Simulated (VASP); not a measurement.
# PIr2 (Fm-3m) in VASP: notebook

Runs on PIr2. Level: PBEsol. Tasks: single point.

Everything below comes from runs of VASP 6.6.1. Logs are shortened: lines on timing, memory, paths and dates and some standing lists are left out, and cuts for length are marked.

## 1. The cell of the first run

It takes space group Fm-3m (No. 225, cubic). The conventional cell has a = 5.535 Å, b = 5.535 Å, c = 5.535 Å, α = 90.00°, β = 90.00°, γ = 90.00°. P (site symmetry m-3m) has 8 Ir at 2.40 Å within 3.2 Å. Ir (site symmetry -43m) has 4 P at 2.40 Å and 6 Ir at 2.77 Å within 3.2 Å.

## 2. Single point, PBEsol, collinear spin

The input, INCAR:

```
PREC = Accurate
ENCUT = 500
EDIFF = 1E-6
ISMEAR = 0
SIGMA = 0.1
LREAL = F
LASPH = T
NELM = 200
ALGO = Normal
ISIF = 2
LWAVE = F
LCHARG = F
ISPIN = 2
MAGMOM = 0 1 1
LORBIT = 11
LMAXMIX = 4
GGA = PS
NBANDS = 22
GGA_COMPAT = F
```

The input, KPOINTS:

```
regular mesh
0
Gamma
  6 6 6
```

The input, POSCAR:

```
PIr2
1.0
    0.0000000000      2.7675000000      2.7675000000
    2.7675000000      0.0000000000      2.7675000000
    2.7675000000      2.7675000000      0.0000000000
P Ir
1 2
Direct
    0.0000000000      0.0000000000      0.0000000000
    0.2500000000      0.2500000000      0.2500000000
    0.7500000000      0.7500000000      0.7500000000
```

Potentials or basis: VASP PAW PBE potentials, release 64 (P, Ir).

On the command line:

```console
$ cat potpaw_PBE.64/P/POTCAR potpaw_PBE.64/Ir/POTCAR > POTCAR
$ mpirun -np 1 vasp_std > vasp.out
```

OUTCAR:

```text
PREC = Accurate
   ENCUT = 500
   EDIFF = 1E-6
   ISMEAR = 0
   LREAL = F
   LASPH = T
   NELM = 200
   ISIF = 2
   ISPIN = 2
   LORBIT = 11
   GGA = PS

 ion  position               nearest neighbor table
   1  0.000  0.000  0.000-   3 2.40   3 2.40   3 2.40   2 2.40   3 2.40   2 2.40   2 2.40   2 2.40

   2  0.250  0.250  0.250-   1 2.40   1 2.40   1 2.40   1 2.40   3 2.77   3 2.77   3 2.77   3 2.77
                             3 2.77   3 2.77
   3  0.750  0.750  0.750-   1 2.40   1 2.40   1 2.40   1 2.40   2 2.77   2 2.77   2 2.77   2 2.77
                             2 2.77   2 2.77

  LATTYP: Found a face centered cubic cell.
 ALAT       =     5.5350000000

  Lattice vectors:

 A1 = (   0.0000000000,   2.7675000000,   2.7675000000)
 A2 = (   2.7675000000,   0.0000000000,   2.7675000000)
 A3 = (   2.7675000000,   2.7675000000,   0.0000000000)

Analysis of symmetry for initial positions (statically):
=====================================================================
 Subroutine PRICEL returns:
 Original cell was already a primitive cell.

 Routine SETGRP: Setting up the symmetry group for a
 face centered cubic supercell.

 Subroutine GETGRP returns: Found 48 space group operations
 (whereof 48 operations were pure point group operations)
 out of a pool of 48 trial point group operations.

The static configuration has the point symmetry O_h .

Analysis of symmetry for dynamics (positions and initial velocities):
=====================================================================
 Subroutine PRICEL returns:
 Original cell was already a primitive cell.

 Routine SETGRP: Setting up the symmetry group for a
 face centered cubic supercell.

 Subroutine GETGRP returns: Found 48 space group operations
 (whereof 48 operations were pure point group operations)
 out of a pool of 48 trial point group operations.

The dynamic configuration has the point symmetry O_h .

Analysis of structural, dynamic, and magnetic symmetry:
=====================================================================
 Subroutine PRICEL returns:
 Original cell was already a primitive cell.

 Routine SETGRP: Setting up the symmetry group for a
 face centered cubic supercell.

 Subroutine GETGRP returns: Found 48 space group operations
 (whereof 48 operations were pure point group operations)
 out of a pool of 48 trial point group operations.

The overall configuration has the point symmetry O_h .

 Subroutine INISYM returns: Found 48 space group operations
 (whereof 48 operations are pure point group operations),
 and found     1 'primitive' translations

----------------------------------------------------------------------------------------

                                     Primitive cell

  volume of cell :      42.3929

  direct lattice vectors                    reciprocal lattice vectors
     0.000000000  2.767500000  2.767500000    -0.180668473  0.180668473  0.180668473
     2.767500000  0.000000000  2.767500000     0.180668473 -0.180668473  0.180668473
     2.767500000  2.767500000  0.000000000     0.180668473  0.180668473 -0.180668473

  length of vectors
     3.913836034  3.913836034  3.913836034     0.312926975  0.312926975  0.312926975

  position of ions in fractional coordinates (direct lattice)
     0.000000000  0.000000000  0.000000000
     0.250000000  0.250000000  0.250000000
     0.750000000  0.750000000  0.750000000

  ion indices of the primitive-cell ions
   primitive index   ion index
                 1           1
                 2           2
                 3           3

----------------------------------------------------------------------------------------

 KPOINTS: regular mesh

Automatic generation of k-mesh.
 Grid dimensions read from file:
 generate k-points for:    6    6    6

 Generating k-lattice:

  Cartesian coordinates                     Fractional coordinates (reciprocal lattice)
    -0.030111412  0.030111412  0.030111412     0.166666667  0.000000000  0.000000000
     0.030111412 -0.030111412  0.030111412     0.000000000  0.166666667  0.000000000
     0.030111412  0.030111412 -0.030111412     0.000000000  0.000000000  0.166666667

  Length of vectors
     0.052154496  0.052154496  0.052154496

  Shift w.r.t. Gamma in fractional coordinates (k-lattice)
     0.000000000  0.000000000  0.000000000

 Subroutine IBZKPT returns following result:
 ===========================================

 Found     16 irreducible k-points:

 Following reciprocal coordinates:
            Coordinates               Weight
  0.000000  0.000000  0.000000      1.000000
  0.166667  0.000000  0.000000      8.000000
  0.333333  0.000000  0.000000      8.000000
  0.500000  0.000000  0.000000      4.000000
  0.166667  0.166667  0.000000      6.000000
  0.333333  0.166667  0.000000     24.000000
[... 8 lines left out ...]
 -0.333333  0.333333  0.166667     24.000000
 -0.333333  0.500000  0.166667     12.000000
   k-points           NKPTS =     16   k-points in BZ     NKDIM =     16   number of bands    NBANDS=     22
   number of dos      NEDOS =    301   number of ions     NIONS =      3
   total plane-waves  NPLWV =  27000
   dimension x,y,z NGX =    30 NGY =   30 NGZ =   30
   dimension x,y,z NGXF=    60 NGYF=   60 NGZF=   60
   ions per type =               1   2
   NGX,Y,Z   is equivalent  to a cutoff of  12.74, 12.74, 12.74 a.u.
   NGXF,Y,Z  is equivalent  to a cutoff of  25.49, 25.49, 25.49 a.u.
 SYSTEM =  unknown system
   PREC   = accura    normal or accurate (medium, high low for compatibility)
   ISTART =      0    job   : 0-new  1-cont  2-samecut
   ICHARG =      2    charge: 1-file 2-atom 10-const
   ISPIN  =      2    spin polarized calculation?
   LNONCOLLINEAR =      F non collinear calculations
   LSORBIT =      F    spin-orbit coupling
   LASPH  =      T    aspherical Exc in radial PAW
   ENCUT  =  500.0 eV  36.75 Ry    6.06 a.u.   7.14  7.14  7.14*2*pi/ulx,y,z
   NELM   =    200;   NELMIN=  2; NELMDL= -5     # of ELM steps
   EDIFF  = 0.1E-05   stopping-criterion for ELM
   LREAL  =      F    real-space projection
   EDIFFG = 0.1E-04   stopping-criterion for IOM
   NSW    =      0    number of steps for IOM
   IBRION =     -1    ionic relax: 0-MD 1-quasi-New 2-CG
   NFREE  =      0    steps in history (QN), initial steepest desc. (CG)
   ISIF   =      2    stress and relaxation
   ISYM   =      2    0-nonsym 1-usesym 2-fastsym
   POTIM  = 0.5000    time-step for ionic-motion
   TEBEG  =    0.0;   TEEND  =   0.0 temperature during run
   PSTRESS=    0.0 pullay stress
   NELECT =      23.0000    total number of electrons
   NUPDOWN=      -1.0000    fix difference up-down
   EMIN   =  10.00;   EMAX   =-10.00  energy-range for DOS
   EFERMI =   0.00;   METHOD = LEGACY
   ISMEAR =     0;   SIGMA  =   0.10  broadening in eV -4-tet -1-fermi 0-gaus
   EFERMI_NEDOS =   21; number of points for ismear=-14 and -15
   IALGO  =     38    algorithm
   IMIX   =      4    mixing-type and parameters
     AMIX     =   0.40;   BMIX     =  1.00
     AMIX_MAG =   1.60;   BMIX_MAG =  1.00
  volume/ion in A,a.u.               =      14.13        95.36
  Fermi-wavevector in a.u.,A,eV,Ry     =   1.335221  2.523202 24.256672  1.782815
  Thomas-Fermi vector in A             =   2.463942
   LORBIT       =     11    0 simple, 1 ext, 2 COOP (PROOUT), +10 PAW based schemes
   GGA     = PS    functional components
   LHFCALC =     F    Hartree Fock is set to
   AEXX    =    0.0000 exact exchange contribution
   IVDW    =     0    specifies the selected vdW correction
   LEPSILON=     F    determine dielectric tensor
   LRPA    =     F    only Hartree local field effects (RPA)
 spin polarized calculation
 Gauss-broadening in eV      SIGMA  =   0.10
  energy-cutoff  :      500.00
  volume of cell :       42.39
 maximum number of plane-waves:      1090
 NGX is ok and might be reduce to    30
   NGX = 15   NGY = 15   NGZ = 15

 number of electron      23.0000001 magnetization       0.0000904

 number of electron      23.0000001 magnetization      -0.0000521

 Free energy of the ion-electron system (eV)
  ---------------------------------------------------
  ext. energy  EPLUGINS =         0.00000000
  ---------------------------------------------------
  free energy    TOTEN  =       -26.69216538 eV

  energy without entropy =      -26.68217579  energy(sigma->0) =      -26.68717059

 E-fermi :   9.9685     XC(G=0): -13.0873

 val. band max:        9.9079210171   @ k =   0.3333   0.1667   0.0000
 cond. band min:      10.0013836325   @ k =   0.5000   0.3333   0.1667
 fundamental gap:      0.0934626153
 Fermi energy:         9.9685355333

 spin component 1

 k-point     1 :       0.0000    0.0000    0.0000
  band No.  band energies     occupation
      1      -4.6933      1.00000
      2       2.2141      1.00000
      3       2.2141      1.00000
      4       2.2141      1.00000
      5       3.8643      1.00000
      6       3.8643      1.00000
[... 14 lines left out ...]
     21      23.2997      0.00000
     22      23.7137      0.00000

 k-point     2 :       0.1667    0.0000    0.0000
  band No.  band energies     occupation
      1      -4.3512      1.00000
      2       2.0830      1.00000
      3       2.4456      1.00000
      4       2.4456      1.00000
      5       4.1762      1.00000
      6       4.1762      1.00000
[... 14 lines left out ...]
     21      22.1972      0.00000
     22      24.7388      0.00000

 k-point     3 :       0.3333    0.0000    0.0000
  band No.  band energies     occupation
      1      -3.5611      1.00000
      2       1.9688      1.00000
      3       3.0171      1.00000
      4       3.0171      1.00000
      5       5.0760      1.00000
      6       5.0760      1.00000
[... 14 lines left out ...]
     21      22.1381      0.00000
     22      26.2609      0.00000
[... 276 lines left out ...]
 k-point    15 :      -0.3333    0.3333    0.1667
  band No.  band energies     occupation
      1      -2.7708      1.00000
      2       2.1919      1.00000
      3       2.4872      1.00000
      4       4.0404      1.00000
      5       5.2084      1.00000
      6       5.6300      1.00000
[... 14 lines left out ...]
     21      22.8983      0.00000
     22      25.1079      0.00000

 k-point    16 :      -0.3333    0.5000    0.1667
  band No.  band energies     occupation
      1      -2.6616      1.00000
      2       1.4755      1.00000
      3       3.0468      1.00000
      4       4.2948      1.00000
      5       5.1676      1.00000
      6       5.4905      1.00000
[... 14 lines left out ...]
     21      23.1170      0.00000
     22      23.3985      0.00000
 Fermi energy:         9.9685355333

 spin component 2

 k-point     1 :       0.0000    0.0000    0.0000
  band No.  band energies     occupation
      1      -4.6933      1.00000
      2       2.2141      1.00000
      3       2.2141      1.00000
      4       2.2141      1.00000
      5       3.8643      1.00000
      6       3.8643      1.00000
[... 14 lines left out ...]
     21      23.2997      0.00000
     22      23.7137      0.00000

 k-point     2 :       0.1667    0.0000    0.0000
  band No.  band energies     occupation
      1      -4.3512      1.00000
      2       2.0830      1.00000
      3       2.4456      1.00000
      4       2.4456      1.00000
      5       4.1762      1.00000
      6       4.1762      1.00000
[... 14 lines left out ...]
     21      22.1972      0.00000
     22      24.7389      0.00000

 k-point     3 :       0.3333    0.0000    0.0000
  band No.  band energies     occupation
      1      -3.5611      1.00000
      2       1.9689      1.00000
      3       3.0171      1.00000
      4       3.0171      1.00000
      5       5.0760      1.00000
      6       5.0760      1.00000
[... 14 lines left out ...]
     21      22.1381      0.00000
     22      26.2609      0.00000
[... 276 lines left out ...]
 k-point    15 :      -0.3333    0.3333    0.1667
  band No.  band energies     occupation
      1      -2.7708      1.00000
      2       2.1919      1.00000
      3       2.4872      1.00000
      4       4.0404      1.00000
      5       5.2084      1.00000
      6       5.6300      1.00000
[... 14 lines left out ...]
     21      22.8984      0.00000
     22      25.1068      0.00000

 k-point    16 :      -0.3333    0.5000    0.1667
  band No.  band energies     occupation
      1      -2.6616      1.00000
      2       1.4755      1.00000
      3       3.0468      1.00000
      4       4.2948      1.00000
      5       5.1676      1.00000
      6       5.4905      1.00000
[... 14 lines left out ...]
     21      23.1170      0.00000
     22      23.4054      0.00000

------------------------ aborting loop because EDIFF is reached ----------------------------------------

  FORCE on cell =-STRESS in cart. coord.  units (eV):
  Direction    XX          YY          ZZ          XY          YZ          ZX
  --------------------------------------------------------------------------------------
  -------------------------------------------------------------------------------------
  Total        0.2888832      0.2888832      0.2888832     -0.0000000      0.0000000     -0.0000000
  in kB       10.9179201     10.9179201     10.9179201     -0.0000000      0.0000000     -0.0000000
  external PRESSURE =      10.9179201 kB  Pullay stress =       0.0000000 kB

 VOLUME and BASIS-vectors are now :
 -----------------------------------------------------------------------------
  energy-cutoff  :      500.00
  volume of cell :       42.39
      direct lattice vectors                 reciprocal lattice vectors
     0.000000000  2.767500000  2.767500000    -0.180668473  0.180668473  0.180668473
     2.767500000  0.000000000  2.767500000     0.180668473 -0.180668473  0.180668473
     2.767500000  2.767500000  0.000000000     0.180668473  0.180668473 -0.180668473

 POSITION                                       TOTAL-FORCE (eV/Angst)
 -----------------------------------------------------------------------------------
      0.00000      0.00000      0.00000         0.000000     -0.000000      0.000000
      1.38375      1.38375      1.38375         0.000000      0.000000     -0.000000
      4.15125      4.15125      4.15125        -0.000000     -0.000000     -0.000000
 -----------------------------------------------------------------------------------
    total drift:                               -0.000000      0.000000      0.000000

  FREE ENERGIE OF THE ION-ELECTRON SYSTEM (eV)
  ---------------------------------------------------
  free  energy   TOTEN  =       -26.6921653845 eV

  energy  without entropy=      -26.6821757875  energy(sigma->0) =      -26.68717059

 total charge

# of ion       s       p       d       tot
------------------------------------------
    1        0.947   1.392   0.000   2.339
    2        0.631   0.702   7.282   8.616
    3        0.631   0.702   7.282   8.616
--------------------------------------------------
tot          2.209   2.797  14.565  19.570

 magnetization (x)

# of ion       s       p       d       tot
------------------------------------------
    1        0.000  -0.000   0.000   0.000
    2       -0.000   0.000   0.000   0.000
    3       -0.000   0.000   0.000   0.000
--------------------------------------------------
tot         -0.000   0.000   0.000   0.000
```

It took 34 s on 1 thread of Intel Xeon 8481C, shared host; peak memory 0.2 GiB.

Results:

```
Free energy                                           : -26.6922 eV
Pressure                                              : 1.1 GPa
Net moment                                            : 0.00 μB per cell
Valence electrons inside the program's atomic spheres : P 2.34; Ir 8.62
```

Caveat: the PAW data sets were made with another functional, which shifts forces and pressure a little; spin-orbit coupling is left out, which moves the levels of the heavy elements.

## 3. Single point, PBEsol

The input, INCAR:

```
  ALGO = Normal
  EDIFF = 1E-6
  ENCUT = 500
  GGA = PS
  GGA_COMPAT = F
  ISIF = 2
  ISMEAR = 0
  LASPH = T
  LCHARG = F
  LREAL = F
  LWAVE = F
  NBANDS = 18
  NELM = 120
  PREC = Accurate
  SIGMA = 0.1
```

The input, KPOINTS:

```
k-points
0
Gamma
  14 14 14
```

The input, POSCAR:

```
PIr2
1.0
    0.0000000000      2.7663420688      2.7663420688
    2.7663420688      0.0000000000      2.7663420688
    2.7663420688      2.7663420688      0.0000000000
P Ir
1 2
Direct
    0.0000000000      0.0000000000      0.0000000000
    0.2500000000      0.2500000000      0.2500000000
    0.7500000000      0.7500000000      0.7500000000
```

Potentials or basis: VASP PAW PBE potentials, release 64 (P, Ir).

On the command line:

```console
$ cat potpaw_PBE.64/P/POTCAR potpaw_PBE.64/Ir/POTCAR > POTCAR
$ mpirun -np 1 vasp_std > vasp.out
```

It took 80 s on 1 thread of Intel Xeon 8481C, shared host; peak memory 0.22 GiB.

Results (log left out):

```
Free energy            : -26.7161 eV
Pressure               : 1.2 GPa
Band gap on the k mesh : zero (an odd number of electrons rules out a gap without spin polarisation)
```

Levels at points of the mesh, in eV from the Fermi level:
```
           k point  band 8  band 9  band 10  band 11  band 12  band 13  band 14  band 15  band 16  band 17
(0.00, 0.00, 0.00)   -0.53   -0.53     0.44     1.64     1.64     4.46     4.46     4.46     4.98     4.98
(0.50, 0.00, 0.00)   -2.82   -2.82    -2.62    -2.62    -2.52     3.80     4.44     4.44     8.15     8.15
(0.50, 0.50, 0.00)   -2.44   -2.44    -0.89    -0.89    -0.05     1.49     1.74     5.45     6.53     8.53
```

Caveat: the PAW data sets were made with another functional, which shifts forces and pressure a little; spin-orbit coupling is left out, which moves the levels of the heavy elements.

(Continued in part 2 of 2.)

The gap in the log of VASP goes by the Fermi energy; the results here count the filled bands.